Can a cell relaxed in a few minutes of computing serve as the reference for deciding, from diffraction, whether a large atom has entered Cr₂AlC? The paper "Yttrium incorporation in Cr2AlC: On the metastable phase formation and decomposition of (Cr,Y)2AlC MAX phase thin films" (2022, arXiv:2209.07119) shows what is asked. Between its pure material and that with about 5 at.% yttrium, a grows from 2.857 to 2.917 Å and c from 12.801 to 12.860 Å, or by 2.1 % and 0.5 %.

The values reproduced here are those of the pure compound. A film was sputtered without heating, detached, annealed to 750 °C, ground, and measured by synchrotron powder diffraction. Its composition was close to 2:1:1, and one extra peak may belong to Cr₇C₃. The cell looks ordinary: from memory, the usual one is about 2.86 by 12.8 Å. The sample is therefore an unlikely source of misses near 1 %.

The plan was to relax cell and atoms of the ideal hexagonal crystal with VASP 6.6.1 at several levels. PBE is the natural working choice for a metallic carbide and usually comes within about 1 %, often slightly long. LDA should bind too tightly and mark the short side. PBE+D3(BJ) tests whether the layered structure needs added dispersion. A PBE run with a coarse mesh and a 300 eV cutoff shows what reduced settings do. A relaxation with PBEsol was also planned but did not finish in time. Each level took from a few to about a dozen CPU minutes.

The LDA relaxation shows the set-up. ISIF = 3 frees cell shape, volume and atoms together, and EDIFFG = -0.01 stops the run once forces fall below 0.01 eV/Å. There is no ISPIN line, so VASP treats chromium as nonmagnetic; the other levels are nonmagnetic too.

Input:

    === INCAR ===
    PREC = Accurate
    ENCUT = 600
    EDIFF = 1E-6
    ISMEAR = 1
    SIGMA = 0.1
    LREAL = F
    LASPH = T
    NELM = 80
    ALGO = Normal
    ISIF = 3
    LWAVE = F
    LCHARG = F
    IBRION = 2
    NSW = 90
    EDIFFG = -0.01
    KPAR = 2
    === KPOINTS ===
    Automatic mesh
    0
    Gamma
      15 15 3
    === POSCAR ===
    AlCr2C
    1.0
        2.8251010646      0.0000000000      0.0000000000
       -1.4125505323      2.4466092902      0.0000000000
        0.0000000000      0.0000000000     12.6013736800
    Al Cr C
    2 4 2
    Direct
        0.6666666700      0.3333333300      0.2500000000
        0.3333333300      0.6666666700      0.7500000000
        0.3333333300      0.6666666700      0.4149411600
        0.6666666700      0.3333333300      0.9149411600
        0.6666666700      0.3333333300      0.5850588400
        0.3333333300      0.6666666700      0.0850588400
        0.0000000000      0.0000000000      0.5000000000
        0.0000000000      0.0000000000      0.0000000000
    === PAW datasets ===
    Al Cr_pv C (LDA set)

Command:

    mpirun -np 2 vasp_std > vasp.out

Printed output ([...] marks what is left out):

    --- OSZICAR ---
       1 F= -.72970084E+02 E0= -.72969429E+02  d E =-.729701E+02
       2 F= -.72814257E+02 E0= -.72813340E+02  d E =0.155827E+00
       3 F= -.73046709E+02 E0= -.73045947E+02  d E =-.766248E-01
       4 F= -.73046732E+02 E0= -.73045968E+02  d E =-.766477E-01
       5 F= -.73047800E+02 E0= -.73047045E+02  d E =-.106837E-02
       6 F= -.73047838E+02 E0= -.73047084E+02  d E =-.110622E-02
    --- OUTCAR ---
     The point group associated with its full space group is D_6h.
     Subroutine INISYM returns: Found 24 space group operations
     Found     54 irreducible k-points:
    [...]
      in kB        0.4683745      0.4683745      0.0268590      0.0000000      0.0000000      0.0000000
      external PRESSURE =       0.3212027 kB  Pullay stress =       0.0000000 kB
    [...]
     VOLUME and BASIS-vectors are now :
      energy-cutoff  :      600.00
      volume of cell :       84.26
          direct lattice vectors                 reciprocal lattice vectors
         2.793459073  0.000000000  0.000000000     0.357979113  0.206679337 -0.000000000
        -1.396729537  2.419206522  0.000000000    -0.000000000  0.413358674 -0.000000000
         0.000000000  0.000000000 12.467966697    -0.000000000 -0.000000000  0.080205540
    [...]
     POSITION                                       TOTAL-FORCE (eV/Angst)
          1.39673      0.80640      3.11699         0.000000      0.000000      0.000000
         -0.00000      1.61280      9.35098         0.000000      0.000000      0.000000
         -0.00000      1.61280      5.17669        -0.000000      0.000000     -0.002382
          1.39673      0.80640     11.41067         0.000000     -0.000000     -0.002382
          1.39673      0.80640      7.29128         0.000000     -0.000000      0.002382
         -0.00000      1.61280      1.05729        -0.000000     -0.000000      0.002382
         -1.39673      2.41921      6.23398         0.000000      0.000000      0.000000
         -1.39673      2.41921      0.00000         0.000000      0.000000      0.000000
    [...]
      FREE ENERGIE OF THE ION-ELECTRON SYSTEM (eV)
      free  energy   TOTEN  =       -73.0478378333 eV
      energy  without entropy=      -73.0455775109  energy(sigma->0) =      -73.04708439
    [...]
     reached required accuracy - stopping structural energy minimisation
    [...]

It took 3 min of wall time (5.6 min of CPU time) on 2 MPI ranks of Intel Xeon 6975P-C (Granite Rapids), shared host; peak memory 0.32 GiB.

The line "reached required accuracy" confirms convergence, and the remaining forces are about 0.002 eV/Å. The lattice constants are the lengths of the first and third direct lattice vectors. Because the plane-wave basis stays fixed while the cell changes, the relaxation was restarted from this cell; it stopped after one ionic step.

The relaxed cells compare with experiment as follows.

quantity            unit  measured        PBE, coarse k mesh, 300 eV: value, miss  LDA: value, miss         PBE: value, miss         PBE+D3(BJ): value, miss
lattice constant a  Å     2.857 ± 0.001   2.834, −0.023 (−0.8 %)                   2.793, −0.064 (−2.2 %)   2.842, −0.015 (−0.5 %)   2.813, −0.044 (−1.5 %)
lattice constant c  Å     12.801 ± 0.002  12.700, −0.101 (−0.8 %)                  12.468, −0.333 (−2.6 %)  12.683, −0.118 (−0.9 %)  12.568, −0.233 (−1.8 %)

Every computed length is too short. Part of this is expected, since the nuclei are static: zero-point motion and warming to room temperature, assumed here for the measurement, lengthen a lattice by a recalled, rough 0.1 to 0.5 %. That could cover the PBE miss in a, but it leaves at least 0.4 % in c. For LDA, 1.7 % or more remains on either axis, in keeping with its known overbinding. The coarse run lands slightly nearer in c than the tighter PBE run, but mesh, cutoff and carbon dataset all changed at once, and its a moved the other way. That is no gain in accuracy.

A PBE cell that is too short is unusual enough to raise the question of magnetism, because local moments on chromium would expand the lattice. The paper's own PBE calculation with antiferromagnetic order and a Hubbard U of 2 eV gives 2.879 and 12.869 Å, which is 0.8 % and 0.5 % too long (its table prints 1.3 and 0.1 %, which does not follow from its lattice constants). The authors conclude that including magnetism does not improve the prediction, relying largely on the yttrium-containing material, where their nonmagnetic cell is within 0.1 and 0.5 %. They report nonmagnetic deviations below 1 % on both axes, but tabulate no such cell for the pure compound.

For pure Cr₂AlC the case is weaker. The raw misses of the nonmagnetic and magnetic cells are similar in size and opposite in sign, and only the allowance for vibrations tips the balance towards the nonmagnetic one. Order and U also entered together, so their effects cannot be separated. A spin-polarised PBE relaxation without U would do that, though even it would not describe disordered moments.

The close match for the yttrium-containing material may also be partly fortunate. From the PBE cell here to the paper's nonmagnetic one with yttrium (2.915 and 12.922 Å), a grows by 0.073 Å against about 0.06 Å measured, but c by about 0.24 Å against, again, about 0.06 Å. The paper's value comes from a linear fit, meshes and supercells differ, and it is not clear whether U was kept when magnetism was left out, so this factor of four is a hint and not a proof. The paper's magnetic cells exaggerate the growth on both axes. As a reference, then, PBE is good enough to recognise yttrium by a, but not by c, where its error exceeds the shift sought.

The runs also say something about how the layers hold together. If weak dispersion forces joined them, plain PBE should leave c too long; it comes out 0.9 % too short. Adding D3 shrinks a and c almost equally, by 1.0 and 0.9 %, instead of closing a gap along c. Among the bonds to chromium, the contraction is larger in the Al–Cr contacts, which shorten from 2.665 to 2.63 Å, while C–Cr goes only from 1.959 to 1.947 Å. That could mean that the aluminium layer yields more easily, or only that D3 pulls harder there; LDA shortens the two bonds by similar fractions, 1.9 and 1.6 %. Either way, the pattern fits ordinary metallic bonding to chromium, which PBE already contains, better than a weakly held gap. The missing magnetism, which also affects c, keeps this from being proof. In the nonmagnetic cell, the extra attraction only takes both axes further from the measured ones.

Results with r2SCAN are not shown here.
